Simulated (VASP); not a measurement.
# IrRu (P-6m2) in VASP: notebook, part 2 of 2

VASP 6.6.1. Earlier steps stand in the parts before.

## 4. Single point, r2SCAN

File POSCAR:

```
IrRu
1.0
    2.7249110840      0.0000000000      0.0000000000
   -1.3624555420      2.3598422218      0.0000000000
    0.0000000000      0.0000000000      4.3306976446
Ru Ir
1 1
Direct
    0.6666666667      0.3333333333      0.0000000000
    0.0000000000      0.0000000000      0.5000000000
```

File INCAR.step1:

```
ALGO = Normal ; EDIFF = 1E-5
ENCUT = 660 ; GGA = PE
GGA_COMPAT = False ; ISMEAR = 0
LASPH = True ; LCHARG = False
LREAL = False ; LWAVE = True
NBANDS = 24 ; NELM = 120
PREC = Accurate ; SIGMA = 0.1
```

File INCAR.step2:

```
ALGO = Normal ; EDIFF = 1E-6
ENCUT = 660 ; GGA_COMPAT = False
ISIF = 2 ; ISMEAR = 0
ISTART = 1 ; LASPH = True
LCHARG = False ; LMIXTAU = True
LREAL = False ; LWAVE = False
METAGGA = R2SCAN ; NBANDS = 24
NELM = 120 ; PREC = Accurate
SIGMA = 0.1
```

File KPOINTS:

```
k-points
0
Gamma
  21 21 12
```

Potentials or basis: VASP PAW PBE potentials, release 64 (Ru_sv, Ir_sv_GW).

Run with:

```bash
cat potpaw_PBE.64/Ru_sv/POTCAR potpaw_PBE.64/Ir_sv_GW/POTCAR > POTCAR
cp INCAR.step1 INCAR
mpirun -np 1 vasp_std > vasp.out
cp INCAR.step2 INCAR
mpirun -np 1 vasp_std > vasp.out
```

OUTCAR:

```text
EDIFF = 1E-6
   ENCUT = 660
   ISIF = 2
   ISMEAR = 0
   ISTART = 1
   LASPH = True
   LREAL = False
   METAGGA = R2SCAN
   NELM = 120
   PREC = Accurate

 ion  position               nearest neighbor table
   1  0.667  0.333  0.000-   2 2.68   2 2.68   2 2.68   2 2.68   2 2.68   2 2.68
   2  0.000  0.000  0.500-   1 2.68   1 2.68   1 2.68   1 2.68   1 2.68   1 2.68

  LATTYP: Found a hexagonal cell.
 ALAT       =     2.7249110840
 C/A-ratio  =     1.5892987004

  Lattice vectors:

 A1 = (   2.7249110840,   0.0000000000,   0.0000000000)
 A2 = (  -1.3624555420,   2.3598422218,   0.0000000000)
 A3 = (   0.0000000000,   0.0000000000,   4.3306976446)

Analysis of symmetry for initial positions (statically):
=====================================================================
 Subroutine PRICEL returns:
 Original cell was already a primitive cell.

 Routine SETGRP: Setting up the symmetry group for a
 hexagonal supercell.

 Subroutine GETGRP returns: Found 12 space group operations
 (whereof 12 operations were pure point group operations)
 out of a pool of 24 trial point group operations.

The static configuration has the point symmetry D_3h.

Analysis of symmetry for dynamics (positions and initial velocities):
=====================================================================
 Subroutine PRICEL returns:
 Original cell was already a primitive cell.

 Routine SETGRP: Setting up the symmetry group for a
 hexagonal supercell.

 Subroutine GETGRP returns: Found 12 space group operations
 (whereof 12 operations were pure point group operations)
 out of a pool of 24 trial point group operations.

The dynamic configuration has the point symmetry D_3h.

 Subroutine INISYM returns: Found 12 space group operations
 (whereof 12 operations are pure point group operations),
 and found     1 'primitive' translations

----------------------------------------------------------------------------------------

                                     Primitive cell

  volume of cell :      27.8479

  direct lattice vectors                    reciprocal lattice vectors
     2.724911084  0.000000000  0.000000000     0.366984452  0.211878572  0.000000000
    -1.362455542  2.359842222  0.000000000     0.000000000  0.423757144  0.000000000
     0.000000000  0.000000000  4.330697645     0.000000000  0.000000000  0.230909678

  length of vectors
     2.724911084  2.724911084  4.330697645     0.423757144  0.423757144  0.230909678

  position of ions in fractional coordinates (direct lattice)
     0.666666667  0.333333333  0.000000000
     0.000000000  0.000000000  0.500000000

  ion indices of the primitive-cell ions
   primitive index   ion index
                 1           1
                 2           2

----------------------------------------------------------------------------------------

 KPOINTS: k-points

Automatic generation of k-mesh.
 Grid dimensions read from file:
 generate k-points for:   21   21   12

 Generating k-lattice:

  Cartesian coordinates                     Fractional coordinates (reciprocal lattice)
     0.017475450  0.010089456  0.000000000     0.047619048 -0.000000000  0.000000000
     0.000000000  0.020178912  0.000000000     0.000000000  0.047619048  0.000000000
     0.000000000  0.000000000  0.019242473     0.000000000  0.000000000  0.083333333

  Length of vectors
     0.020178912  0.020178912  0.019242473

  Shift w.r.t. Gamma in fractional coordinates (k-lattice)
     0.000000000  0.000000000  0.000000000

 Subroutine IBZKPT returns following result:
 ===========================================

 Found    336 irreducible k-points:

 Following reciprocal coordinates:
            Coordinates               Weight
  0.000000  0.000000  0.000000      1.000000
  0.047619  0.000000  0.000000      6.000000
  0.095238  0.000000  0.000000      6.000000
  0.142857  0.000000  0.000000      6.000000
  0.190476  0.000000  0.000000      6.000000
  0.238095  0.000000  0.000000      6.000000
[... 16 lines left out ...]
  0.142857  0.095238  0.000000     12.000000
  0.190476  0.095238  0.000000     12.000000
 [... further k-points ...]
   k-points           NKPTS =    336   k-points in BZ     NKDIM =    336   number of bands    NBANDS=     24
   number of dos      NEDOS =    301   number of ions     NIONS =      2
   total plane-waves  NPLWV =  20736
   dimension x,y,z NGX =    24 NGY =   24 NGZ =   36
   dimension x,y,z NGXF=    48 NGYF=   48 NGZF=   72
   ions per type =               1   1
   NGX,Y,Z   is equivalent  to a cutoff of  14.64, 14.64, 13.82 a.u.
   NGXF,Y,Z  is equivalent  to a cutoff of  29.28, 29.28, 27.64 a.u.
 SYSTEM =  unknown system
   PREC   = accura    normal or accurate (medium, high low for compatibility)
   ISTART =      1    job   : 0-new  1-cont  2-samecut
   ICHARG =      0    charge: 1-file 2-atom 10-const
   ISPIN  =      1    spin polarized calculation?
   LNONCOLLINEAR =      F non collinear calculations
   LSORBIT =      F    spin-orbit coupling
   LASPH  =      T    aspherical Exc in radial PAW
   ENCUT  =  660.0 eV  48.51 Ry    6.96 a.u.   5.71  5.71  9.07*2*pi/ulx,y,z
   NELM   =    120;   NELMIN=  2; NELMDL=  0     # of ELM steps
   EDIFF  = 0.1E-05   stopping-criterion for ELM
   LREAL  =      F    real-space projection
   EDIFFG = 0.1E-04   stopping-criterion for IOM
   NSW    =      0    number of steps for IOM
   IBRION =     -1    ionic relax: 0-MD 1-quasi-New 2-CG
   NFREE  =      0    steps in history (QN), initial steepest desc. (CG)
   ISIF   =      2    stress and relaxation
   ISYM   =      2    0-nonsym 1-usesym 2-fastsym
   POTIM  = 0.5000    time-step for ionic-motion
   TEBEG  =    0.0;   TEEND  =   0.0 temperature during run
   PSTRESS=    0.0 pullay stress
   NELECT =      33.0000    total number of electrons
   NUPDOWN=      -1.0000    fix difference up-down
   EMIN   =  10.00;   EMAX   =-10.00  energy-range for DOS
   EFERMI =   0.00;   METHOD = LEGACY
   ISMEAR =     0;   SIGMA  =   0.10  broadening in eV -4-tet -1-fermi 0-gaus
   EFERMI_NEDOS =   21; number of points for ismear=-14 and -15
   IALGO  =     38    algorithm
   IMIX   =      4    mixing-type and parameters
     AMIX     =   0.40;   BMIX     =  1.00
     AMIX_MAG =   1.60;   BMIX_MAG =  1.00
  volume/ion in A,a.u.               =      13.92        93.96
  Fermi-wavevector in a.u.,A,eV,Ry     =   1.732401  3.273763 40.833984  3.001213
  Thomas-Fermi vector in A             =   2.806584
   LORBIT       =      0    0 simple, 1 ext, 2 COOP (PROOUT), +10 PAW based schemes
   METAGGA = R2SCAN    functional components
   LHFCALC =     F    Hartree Fock is set to
   AEXX    =    0.0000 exact exchange contribution
   IVDW    =     0    specifies the selected vdW correction
   LEPSILON=     F    determine dielectric tensor
   LRPA    =     F    only Hartree local field effects (RPA)
 non-spin polarized calculation
 Gauss-broadening in eV      SIGMA  =   0.10
  energy-cutoff  :      660.00
  volume of cell :       27.85
 maximum number of plane-waves:      1092
 NGX is ok and might be reduce to    24
   NGX = 11   NGY = 11   NGZ = 19

 number of electron      32.9999999 magnetization

 Free energy of the ion-electron system (eV)
  ---------------------------------------------------
  ext. energy  EPLUGINS =         0.00000000
  ---------------------------------------------------
  free energy    TOTEN  =       -78.44362486 eV

  energy without entropy =      -78.43288139  energy(sigma->0) =      -78.43825313

 E-fermi :  13.8971     XC(G=0): -15.6939

 val. band max:       13.8967190521   @ k =   0.2857   0.0952   0.2500
 cond. band min:      13.8985437009   @ k =   0.3333   0.0000   0.3333
 fundamental gap:      0.0018246488
 Fermi energy:        13.8970689697

 k-point     1 :       0.0000    0.0000    0.0000
  band No.  band energies     occupation
      1     -81.2413      2.00000
      2     -61.5469      2.00000
      3     -37.5124      2.00000
      4     -37.1315      2.00000
      5     -37.1315      2.00000
      6     -30.8000      2.00000
[... 16 lines left out ...]
     23      31.2107      0.00000
     24      32.0868      0.00000

 k-point     2 :       0.0476    0.0000    0.0000
  band No.  band energies     occupation
      1     -81.2402      2.00000
      2     -61.5445      2.00000
      3     -37.5099      2.00000
      4     -37.1457      2.00000
      5     -37.1349      2.00000
      6     -30.7986      2.00000
[... 16 lines left out ...]
     23      31.3195      0.00000
     24      32.2187      0.00000
[... 565 lines left out ...]
     23      30.7671      0.00000
     24      31.9566      0.00000

 k-point    24 :       0.1905    0.0952    0.0000
  band No.  band energies     occupation
      1     -81.2172      2.00000
      2     -61.4932      2.00000
      3     -37.4555      2.00000
      4     -37.4379      2.00000
      5     -37.2218      2.00000
      6     -30.7688      2.00000
[... 16 lines left out ...]
     23      29.7847      0.00000
     24      31.0732      0.00000

 [... further k-points ...]
[... 5 lines left out ...]
  --------------------------------------------------------------------------------------
  -------------------------------------------------------------------------------------
  Total       -0.3589897     -0.3589897     -0.3697214     -0.0000000     -0.0000000     -0.0000000
  in kB      -20.6537704    -20.6537704    -21.2711985     -0.0000000     -0.0000000     -0.0000000
  external PRESSURE =     -20.8595798 kB  Pullay stress =       0.0000000 kB

 VOLUME and BASIS-vectors are now :
 -----------------------------------------------------------------------------
  energy-cutoff  :      660.00
  volume of cell :       27.85
      direct lattice vectors                 reciprocal lattice vectors
     2.724911084  0.000000000  0.000000000     0.366984452  0.211878572  0.000000000
    -1.362455542  2.359842222  0.000000000     0.000000000  0.423757144  0.000000000
     0.000000000  0.000000000  4.330697645     0.000000000  0.000000000  0.230909678

 POSITION                                       TOTAL-FORCE (eV/Angst)
 -----------------------------------------------------------------------------------
      1.36246      0.78661      0.00000         0.000000      0.000000      0.000000
      0.00000      0.00000      2.16535         0.000000     -0.000000      0.000000
 -----------------------------------------------------------------------------------
    total drift:                               -0.000000      0.000000      0.000000

  FREE ENERGIE OF THE ION-ELECTRON SYSTEM (eV)
  ---------------------------------------------------
  free  energy   TOTEN  =       -78.4436248612 eV

  energy  without entropy=      -78.4328813928  energy(sigma->0) =      -78.43825313
```

It took 13 min on 1 thread of Intel Xeon Platinum 8488C (Sapphire Rapids), shared host; peak memory 0.44 GiB.

Results:

| Quantity | Value |
| --- | --- |
| Free energy | -78.4436 eV |
| Pressure | -2.1 GPa |
| Band gap on the k mesh | zero (an odd number of electrons rules out a gap without spin polarisation) |

Caveat: the PAW data sets were made with another functional, which shifts forces and pressure a little; spin-orbit coupling is left out, which moves the levels of the heavy elements.

## 5. Overview

```tsv
k mesh	gap on the mesh (eV)	pressure (GPa)
12 × 12 × 6	none	-2.0
18 × 18 × 10	none	-2.0
21 × 21 × 12	none	-2.1
```

Alike in all rows: task single point; level r2SCAN; potentials or basis VASP PAW PBE potentials, release 64 (Ru_sv, Ir_sv_GW); no spin polarisation; cell as given; cutoff (eV) 660; smearing gaussian 0.1 eV.

Caveats: the PAW data sets were made with another functional, which shifts forces and pressure a little; spin-orbit coupling is left out, which moves the levels of the heavy elements.

Total energies depend on the potentials used, so only differences within one code and one set of settings carry meaning.
